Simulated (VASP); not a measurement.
# IrRh3 (I4/mmm) in VASP: further runs

Aim: see how the results for IrRh3 move with the level of theory and the settings. Levels: PBEsol, LDA, r2SCAN. Tasks: single point.

All numbers are computed with VASP 6.6.1; they aren't measurements. Logs are shortened: lines on timing, memory, paths and dates and some standing lists are left out, and cuts for length are marked.

### Step 1. The cell of the first run

The structure is tetragonal, space group I4/mmm (No. 139). The conventional cell has a = 3.814 Å, b = 3.814 Å, c = 7.639 Å, α = 90.00°, β = 90.00°, γ = 90.00°. Within 3.6 Å of Ir (site symmetry 4/mmm) lie 12 Rh at 2.70 Å. Within 3.6 Å of Rh (site symmetry 4/mmm) lie 4 Ir at 2.70 Å and 8 Rh at 2.70 Å. Within 3.6 Å of Rh (site symmetry -4m2) lie 8 Rh at 2.70 Å and 4 Ir at 2.70 Å.

### Step 2. Single point, PBEsol

Input file INCAR:

```
PREC = Accurate ; ENCUT = 500
EDIFF = 1E-6 ; ISMEAR = -1
SIGMA = 0.05 ; LREAL = F
LASPH = T ; NELM = 120
ALGO = Normal ; ISIF = 2
LWAVE = F ; LCHARG = F
GGA = PS ; NBANDS = 35
GGA_COMPAT = F
```

Input file KPOINTS:

```
Automatic mesh
0
Gamma
  10 10 10
```

Input file POSCAR:

```
IrRh3
1.0
   -1.9067779000      1.9067779000      3.8194863000
    1.9067779000     -1.9067779000      3.8194863000
    1.9067779000      1.9067779000     -3.8194863000
Ir Rh
1 3
Direct
    0.0000000000      0.0000000000      0.0000000000
    0.5000000000      0.5000000000      0.0000000000
    0.2500000000      0.7500000000      0.5000000000
    0.7500000000      0.2500000000      0.5000000000
```

Potentials or basis: VASP PAW PBE potentials, release 64 (Ir, Rh_pv).

Started as:

```bash
$ cat potpaw_PBE.64/Ir/POTCAR potpaw_PBE.64/Rh_pv/POTCAR > POTCAR
$ mpirun -np 1 vasp_std > vasp.out
```

OUTCAR:

```text
PREC = Accurate
   ENCUT = 500
   EDIFF = 1E-6
   ISMEAR = -1
   LREAL = F
   LASPH = T
   NELM = 120
   ISIF = 2
   GGA = PS

 ion  position               nearest neighbor table
   1  0.000  0.000  0.000-   2 2.70   2 2.70   2 2.70   2 2.70   4 2.70   3 2.70   4 2.70   3 2.70
                             4 2.70   4 2.70   3 2.70   3 2.70
   2  0.500  0.500  0.000-   1 2.70   1 2.70   1 2.70   1 2.70   4 2.70   3 2.70   4 2.70   3 2.70
                             3 2.70   3 2.70   4 2.70   4 2.70
   3  0.250  0.750  0.500-   4 2.70   4 2.70   4 2.70   4 2.70   2 2.70   1 2.70   2 2.70   1 2.70
                             1 2.70   1 2.70   2 2.70   2 2.70
   4  0.750  0.250  0.500-   3 2.70   3 2.70   3 2.70   3 2.70   2 2.70   1 2.70   2 2.70   1 2.70
                             2 2.70   2 2.70   1 2.70   1 2.70

  LATTYP: Found a body centered tetragonal cell.
 ALAT       =     3.8135558000
 C/A-ratio  =     2.0031102207

  Lattice vectors:

 A1 = (  -1.9067779000,   1.9067779000,   3.8194863000)
 A2 = (   1.9067779000,  -1.9067779000,   3.8194863000)
 A3 = (   1.9067779000,   1.9067779000,  -3.8194863000)

Analysis of symmetry for initial positions (statically):
=====================================================================
 Subroutine PRICEL returns:
 Original cell was already a primitive cell.

 Routine SETGRP: Setting up the symmetry group for a
 body centered tetragonal supercell.

 Subroutine GETGRP returns: Found 16 space group operations
 (whereof 16 operations were pure point group operations)
 out of a pool of 16 trial point group operations.

The static configuration has the point symmetry D_4h.

Analysis of symmetry for dynamics (positions and initial velocities):
=====================================================================
 Subroutine PRICEL returns:
 Original cell was already a primitive cell.

 Routine SETGRP: Setting up the symmetry group for a
 body centered tetragonal supercell.

 Subroutine GETGRP returns: Found 16 space group operations
 (whereof 16 operations were pure point group operations)
 out of a pool of 16 trial point group operations.

The dynamic configuration has the point symmetry D_4h.

 Subroutine INISYM returns: Found 16 space group operations
 (whereof 16 operations are pure point group operations),
 and found     1 'primitive' translations

----------------------------------------------------------------------------------------

                                     Primitive cell

  volume of cell :      55.5476

  direct lattice vectors                    reciprocal lattice vectors
    -1.906777900  1.906777900  3.819486300     0.000000000  0.262222464  0.130907656
     1.906777900 -1.906777900  3.819486300     0.262222464  0.000000000  0.130907656
     1.906777900  1.906777900 -3.819486300     0.262222464  0.262222464  0.000000000

  length of vectors
     4.675476395  4.675476395  4.675476395     0.293082642  0.293082642  0.370838566

  position of ions in fractional coordinates (direct lattice)
     0.000000000  0.000000000  0.000000000
     0.500000000  0.500000000  0.000000000
     0.250000000  0.750000000  0.500000000
     0.750000000  0.250000000  0.500000000

  ion indices of the primitive-cell ions
   primitive index   ion index
                 1           1
                 2           2
                 3           3
                 4           4

----------------------------------------------------------------------------------------

 KPOINTS: Automatic mesh

Automatic generation of k-mesh.
 Grid dimensions read from file:
 generate k-points for:   10   10   10

 Generating k-lattice:

  Cartesian coordinates                     Fractional coordinates (reciprocal lattice)
     0.000000000  0.026222246  0.013090766     0.100000000  0.000000000  0.000000000
     0.026222246  0.000000000  0.013090766     0.000000000  0.100000000  0.000000000
     0.026222246  0.026222246  0.000000000     0.000000000  0.000000000  0.100000000

  Length of vectors
     0.029308264  0.029308264  0.037083857

  Shift w.r.t. Gamma in fractional coordinates (k-lattice)
     0.000000000  0.000000000  0.000000000

 Subroutine IBZKPT returns following result:
 ===========================================

 Found    102 irreducible k-points:

 Following reciprocal coordinates:
            Coordinates               Weight
  0.000000  0.000000  0.000000      1.000000
  0.100000  0.000000 -0.000000      8.000000
  0.200000  0.000000 -0.000000      8.000000
  0.300000  0.000000 -0.000000      8.000000
  0.400000  0.000000 -0.000000      8.000000
  0.500000  0.000000  0.000000      4.000000
[... 16 lines left out ...]
  0.300000  0.300000  0.000000      8.000000
  0.400000  0.300000  0.000000     16.000000
 [... further k-points ...]
   k-points           NKPTS =    102   k-points in BZ     NKDIM =    102   number of bands    NBANDS=     35
   number of dos      NEDOS =    301   number of ions     NIONS =      4
   total plane-waves  NPLWV =  46656
   dimension x,y,z NGX =    36 NGY =   36 NGZ =   36
   dimension x,y,z NGXF=    72 NGYF=   72 NGZF=   72
   ions per type =               1   3
   NGX,Y,Z   is equivalent  to a cutoff of  12.80, 12.80, 12.80 a.u.
   NGXF,Y,Z  is equivalent  to a cutoff of  25.60, 25.60, 25.60 a.u.
 SYSTEM =  unknown system
   PREC   = accura    normal or accurate (medium, high low for compatibility)
   ISTART =      0    job   : 0-new  1-cont  2-samecut
   ICHARG =      2    charge: 1-file 2-atom 10-const
   ISPIN  =      1    spin polarized calculation?
   LNONCOLLINEAR =      F non collinear calculations
   LSORBIT =      F    spin-orbit coupling
   LASPH  =      T    aspherical Exc in radial PAW
   ENCUT  =  500.0 eV  36.75 Ry    6.06 a.u.   8.52  8.52  8.52*2*pi/ulx,y,z
   NELM   =    120;   NELMIN=  2; NELMDL= -5     # of ELM steps
   EDIFF  = 0.1E-05   stopping-criterion for ELM
   LREAL  =      F    real-space projection
   EDIFFG = 0.1E-04   stopping-criterion for IOM
   NSW    =      0    number of steps for IOM
   IBRION =     -1    ionic relax: 0-MD 1-quasi-New 2-CG
   NFREE  =      0    steps in history (QN), initial steepest desc. (CG)
   ISIF   =      2    stress and relaxation
   ISYM   =      2    0-nonsym 1-usesym 2-fastsym
   POTIM  = 0.5000    time-step for ionic-motion
   TEBEG  =    0.0;   TEEND  =   0.0 temperature during run
   PSTRESS=    0.0 pullay stress
   NELECT =      54.0000    total number of electrons
   NUPDOWN=      -1.0000    fix difference up-down
   EMIN   =  10.00;   EMAX   =-10.00  energy-range for DOS
   EFERMI =   0.00;   METHOD = LEGACY
   ISMEAR =    -1;   SIGMA  =   0.05  broadening in eV -4-tet -1-fermi 0-gaus
   EFERMI_NEDOS =   21; number of points for ismear=-14 and -15
   IALGO  =     38    algorithm
   IMIX   =      4    mixing-type and parameters
     AMIX     =   0.40;   BMIX     =  1.00
     AMIX_MAG =   1.60;   BMIX_MAG =  1.00
  volume/ion in A,a.u.               =      13.89        93.71
  Fermi-wavevector in a.u.,A,eV,Ry     =   1.621752  3.064666 35.784391  2.630079
  Thomas-Fermi vector in A             =   2.715477
   LORBIT       =      0    0 simple, 1 ext, 2 COOP (PROOUT), +10 PAW based schemes
   GGA     = PS    functional components
   LHFCALC =     F    Hartree Fock is set to
   AEXX    =    0.0000 exact exchange contribution
   IVDW    =     0    specifies the selected vdW correction
   LEPSILON=     F    determine dielectric tensor
   LRPA    =     F    only Hartree local field effects (RPA)
 non-spin polarized calculation
  energy-cutoff  :      500.00
  volume of cell :       55.55
 maximum number of plane-waves:      1428
 NGX is ok and might be reduce to    36
   NGX = 17   NGY = 17   NGZ = 17

 number of electron      54.0000004 magnetization

 Free energy of the ion-electron system (eV)
  ---------------------------------------------------
  ext. energy  EPLUGINS =         0.00000000
  ---------------------------------------------------
  free energy    TOTEN  =       -34.31212109 eV

  energy without entropy =      -34.27356577  energy(sigma->0) =      -34.29284343

 E-fermi :  11.2791     XC(G=0): -14.1746

 val. band max:       11.2750909389   @ k =   0.5000   0.1000   0.0000
 cond. band min:      11.2831374546   @ k =  -0.3000   0.5000   0.3000
 fundamental gap:      0.0080465157
 Fermi energy:        11.2791446288

 k-point     1 :       0.0000    0.0000    0.0000
  band No.  band energies     occupation
      1     -35.6772      2.00000
      2     -35.6217      2.00000
      3     -35.6217      2.00000
      4     -35.4451      2.00000
      5     -35.4451      2.00000
      6     -35.4385      2.00000
[... 27 lines left out ...]
     34      20.8774      0.00000
     35      21.0622      0.00000

 k-point     2 :       0.1000    0.0000   -0.0000
  band No.  band energies     occupation
      1     -35.6792      2.00000
      2     -35.6161      2.00000
      3     -35.6088      2.00000
      4     -35.4789      2.00000
      5     -35.4453      2.00000
      6     -35.4028      2.00000
[... 27 lines left out ...]
     34      20.2895      0.00000
     35      21.7188      0.00000

 k-point     3 :       0.2000    0.0000   -0.0000
  band No.  band energies     occupation
      1     -35.6737      2.00000
      2     -35.6001      2.00000
      3     -35.5889      2.00000
      4     -35.5015      2.00000
      5     -35.4461      2.00000
      6     -35.3717      2.00000
[... 27 lines left out ...]
     34      20.4542      0.00000
     35      22.3786      0.00000
[... 723 lines left out ...]
 k-point    23 :       0.3000    0.3000    0.0000
  band No.  band energies     occupation
      1     -35.7006      2.00000
      2     -35.6404      2.00000
      3     -35.5418      2.00000
      4     -35.5399      2.00000
      5     -35.4065      2.00000
      6     -35.3119      2.00000
[... 27 lines left out ...]
     34      20.0599      0.00000
     35      21.3261      0.00000

 k-point    24 :       0.4000    0.3000    0.0000
  band No.  band energies     occupation
      1     -35.7039      2.00000
      2     -35.6603      2.00000
      3     -35.5822      2.00000
      4     -35.5239      2.00000
      5     -35.3844      2.00000
      6     -35.2901      2.00000
[... 27 lines left out ...]
     34      19.7770      0.00000
     35      21.2303      0.00000

 [... further k-points ...]
[... 5 lines left out ...]
  --------------------------------------------------------------------------------------
  -------------------------------------------------------------------------------------
  Total       -1.9768579     -1.9768579     -1.9951101      0.0000000      0.0000000      0.0000000
  in kB      -57.0191683    -57.0191683    -57.5456210      0.0000000      0.0000000      0.0000000
  external PRESSURE =     -57.1946525 kB  Pullay stress =       0.0000000 kB

 VOLUME and BASIS-vectors are now :
 -----------------------------------------------------------------------------
  energy-cutoff  :      500.00
  volume of cell :       55.55
      direct lattice vectors                 reciprocal lattice vectors
    -1.906777900  1.906777900  3.819486300     0.000000000  0.262222464  0.130907656
     1.906777900 -1.906777900  3.819486300     0.262222464  0.000000000  0.130907656
     1.906777900  1.906777900 -3.819486300     0.262222464  0.262222464  0.000000000

 POSITION                                       TOTAL-FORCE (eV/Angst)
 -----------------------------------------------------------------------------------
      0.00000      0.00000      0.00000         0.000000      0.000000      0.000000
      0.00000      0.00000      3.81949         0.000000      0.000000      0.000000
      1.90678     -0.00000      1.90974        -0.000000      0.000000     -0.000000
     -0.00000      1.90678      1.90974         0.000000     -0.000000     -0.000000
 -----------------------------------------------------------------------------------
    total drift:                               -0.000000      0.000000      0.000000

  FREE ENERGIE OF THE ION-ELECTRON SYSTEM (eV)
  ---------------------------------------------------
  free  energy   TOTEN  =       -34.3121210903 eV

  energy  without entropy=      -34.2735657657  energy(sigma->0) =      -34.29284343
```

Wall time 3.2 min (1 thread of Intel Xeon 6975P-C, shared host); peak memory 0.32 GiB.

Results:

* Free energy: -34.3121 eV
* Pressure: -5.7 GPa
* Band gap on the k mesh: zero (band 27 reaches 12.15 eV, above the bottom of band 28 at 10.33 eV)

Caveat: the PAW data sets were made with another functional, which shifts forces and pressure a little; spin-orbit coupling is left out, which moves the levels of the heavy elements.

### Step 3. Single point, LDA

Input file INCAR:

```
PREC = Accurate
ENCUT = 500
EDIFF = 1E-6
ISMEAR = -1
SIGMA = 0.05
LREAL = F
LASPH = T
NELM = 120
ALGO = Normal
ISIF = 2
LWAVE = F
LCHARG = T
GGA = CA
LELF = T
LVHAR = T
NBANDS = 35
GGA_COMPAT = F
```

Input file KPOINTS:

```
regular mesh
0
Gamma
  10 10 10
```

POSCAR is that of step 2.

Potentials or basis: VASP PAW LDA potentials, release 64 (Ir, Rh_pv).

Started as:

```bash
$ cat potpaw_LDA.64/Ir/POTCAR potpaw_LDA.64/Rh_pv/POTCAR > POTCAR
$ mpirun -np 1 vasp_std > vasp.out
```

OUTCAR:

```text
PREC = Accurate
   ENCUT = 500
   EDIFF = 1E-6
   ISMEAR = -1
   LREAL = F
   LASPH = T
   NELM = 120
   ISIF = 2
   GGA = CA

 ion  position               nearest neighbor table
   1  0.000  0.000  0.000-   2 2.70   2 2.70   2 2.70   2 2.70   4 2.70   3 2.70   4 2.70   3 2.70
                             4 2.70   4 2.70   3 2.70   3 2.70
   2  0.500  0.500  0.000-   1 2.70   1 2.70   1 2.70   1 2.70   4 2.70   3 2.70   4 2.70   3 2.70
                             3 2.70   3 2.70   4 2.70   4 2.70
   3  0.250  0.750  0.500-   4 2.70   4 2.70   4 2.70   4 2.70   2 2.70   1 2.70   2 2.70   1 2.70
                             1 2.70   1 2.70   2 2.70   2 2.70
   4  0.750  0.250  0.500-   3 2.70   3 2.70   3 2.70   3 2.70   2 2.70   1 2.70   2 2.70   1 2.70
                             2 2.70   2 2.70   1 2.70   1 2.70

  LATTYP: Found a body centered tetragonal cell.
 ALAT       =     3.8135558000
 C/A-ratio  =     2.0031102207

  Lattice vectors:

 A1 = (  -1.9067779000,   1.9067779000,   3.8194863000)
 A2 = (   1.9067779000,  -1.9067779000,   3.8194863000)
 A3 = (   1.9067779000,   1.9067779000,  -3.8194863000)

Analysis of symmetry for initial positions (statically):
=====================================================================
 Subroutine PRICEL returns:
 Original cell was already a primitive cell.

 Routine SETGRP: Setting up the symmetry group for a
 body centered tetragonal supercell.

 Subroutine GETGRP returns: Found 16 space group operations
 (whereof 16 operations were pure point group operations)
 out of a pool of 16 trial point group operations.

The static configuration has the point symmetry D_4h.

Analysis of symmetry for dynamics (positions and initial velocities):
=====================================================================
 Subroutine PRICEL returns:
 Original cell was already a primitive cell.

 Routine SETGRP: Setting up the symmetry group for a
 body centered tetragonal supercell.

 Subroutine GETGRP returns: Found 16 space group operations
[... 120 lines left out ...]
   EMIN   =  10.00;   EMAX   =-10.00  energy-range for DOS
   EFERMI =   0.00;   METHOD = LEGACY
   ISMEAR =    -1;   SIGMA  =   0.05  broadening in eV -4-tet -1-fermi 0-gaus
   EFERMI_NEDOS =   21; number of points for ismear=-14 and -15
   IALGO  =     38    algorithm
   IMIX   =      4    mixing-type and parameters
     AMIX     =   0.40;   BMIX     =  1.00
     AMIX_MAG =   1.60;   BMIX_MAG =  1.00
  volume/ion in A,a.u.               =      13.89        93.71
  Fermi-wavevector in a.u.,A,eV,Ry     =   1.621752  3.064666 35.784391  2.630079
  Thomas-Fermi vector in A             =   2.715477
   LORBIT       =      0    0 simple, 1 ext, 2 COOP (PROOUT), +10 PAW based schemes
   GGA     = CA    functional components
   LHFCALC =     F    Hartree Fock is set to
   AEXX    =    0.0000 exact exchange contribution
   IVDW    =     0    specifies the selected vdW correction
   LEPSILON=     F    determine dielectric tensor
   LRPA    =     F    only Hartree local field effects (RPA)
 non-spin polarized calculation
  energy-cutoff  :      500.00
  volume of cell :       55.55
 maximum number of plane-waves:      1428
 NGX is ok and might be reduce to    36
   NGX = 17   NGY = 17   NGZ = 17

 number of electron      54.0000004 magnetization

 Free energy of the ion-electron system (eV)
  ---------------------------------------------------
  ext. energy  EPLUGINS =         0.00000000
  ---------------------------------------------------
  free energy    TOTEN  =       -36.41181680 eV

  energy without entropy =      -36.37342741  energy(sigma->0) =      -36.39262210

 E-fermi :  11.2620     XC(G=0): -14.2832

 val. band max:       11.2589004331   @ k =   0.5000   0.5000   0.4000
 cond. band min:      11.2678360765   @ k =  -0.3000   0.5000   0.3000
 fundamental gap:      0.0089356434
 Fermi energy:        11.2619854335

 k-point     1 :       0.0000    0.0000    0.0000
  band No.  band energies     occupation
      1     -35.5310      2.00000
      2     -35.4735      2.00000
      3     -35.4735      2.00000
      4     -35.2969      2.00000
      5     -35.2969      2.00000
      6     -35.2881      2.00000
[... 901 lines left out ...]
     34      19.7767      0.00000
     35      21.2194      0.00000

 [... further k-points ...]
[... 5 lines left out ...]
  --------------------------------------------------------------------------------------
  -------------------------------------------------------------------------------------
  Total       -3.7050142     -3.7050142     -3.7202398      0.0000000     -0.0000000      0.0000000
  in kB     -106.8649518   -106.8649518   -107.3041069      0.0000000     -0.0000000      0.0000000
  external PRESSURE =    -107.0113368 kB  Pullay stress =       0.0000000 kB

 VOLUME and BASIS-vectors are now :
 -----------------------------------------------------------------------------
  energy-cutoff  :      500.00
  volume of cell :       55.55
      direct lattice vectors                 reciprocal lattice vectors
    -1.906777900  1.906777900  3.819486300     0.000000000  0.262222464  0.130907656
     1.906777900 -1.906777900  3.819486300     0.262222464  0.000000000  0.130907656
     1.906777900  1.906777900 -3.819486300     0.262222464  0.262222464  0.000000000

 POSITION                                       TOTAL-FORCE (eV/Angst)
 -----------------------------------------------------------------------------------
      0.00000      0.00000      0.00000        -0.000000      0.000000     -0.000000
      0.00000      0.00000      3.81949        -0.000000      0.000000     -0.000000
      1.90678     -0.00000      1.90974        -0.000000     -0.000000      0.000000
     -0.00000      1.90678      1.90974         0.000000     -0.000000     -0.000000
 -----------------------------------------------------------------------------------
    total drift:                               -0.000000      0.000000      0.000000

  FREE ENERGIE OF THE ION-ELECTRON SYSTEM (eV)
  ---------------------------------------------------
  free  energy   TOTEN  =       -36.4118167951 eV

  energy  without entropy=      -36.3734274074  energy(sigma->0) =      -36.39262210
```

It took 3.5 min on 1 thread of Intel Xeon 6975P-C, shared host; peak memory 0.28 GiB.

Results:

* Free energy: -36.4118 eV
* Pressure: -10.7 GPa
* Band gap on the k mesh: zero (band 27 reaches 12.13 eV, above the bottom of band 28 at 10.30 eV)

Caveat: spin-orbit coupling is left out, which moves the levels of the heavy elements.

(Continued in part 2 of 2.)
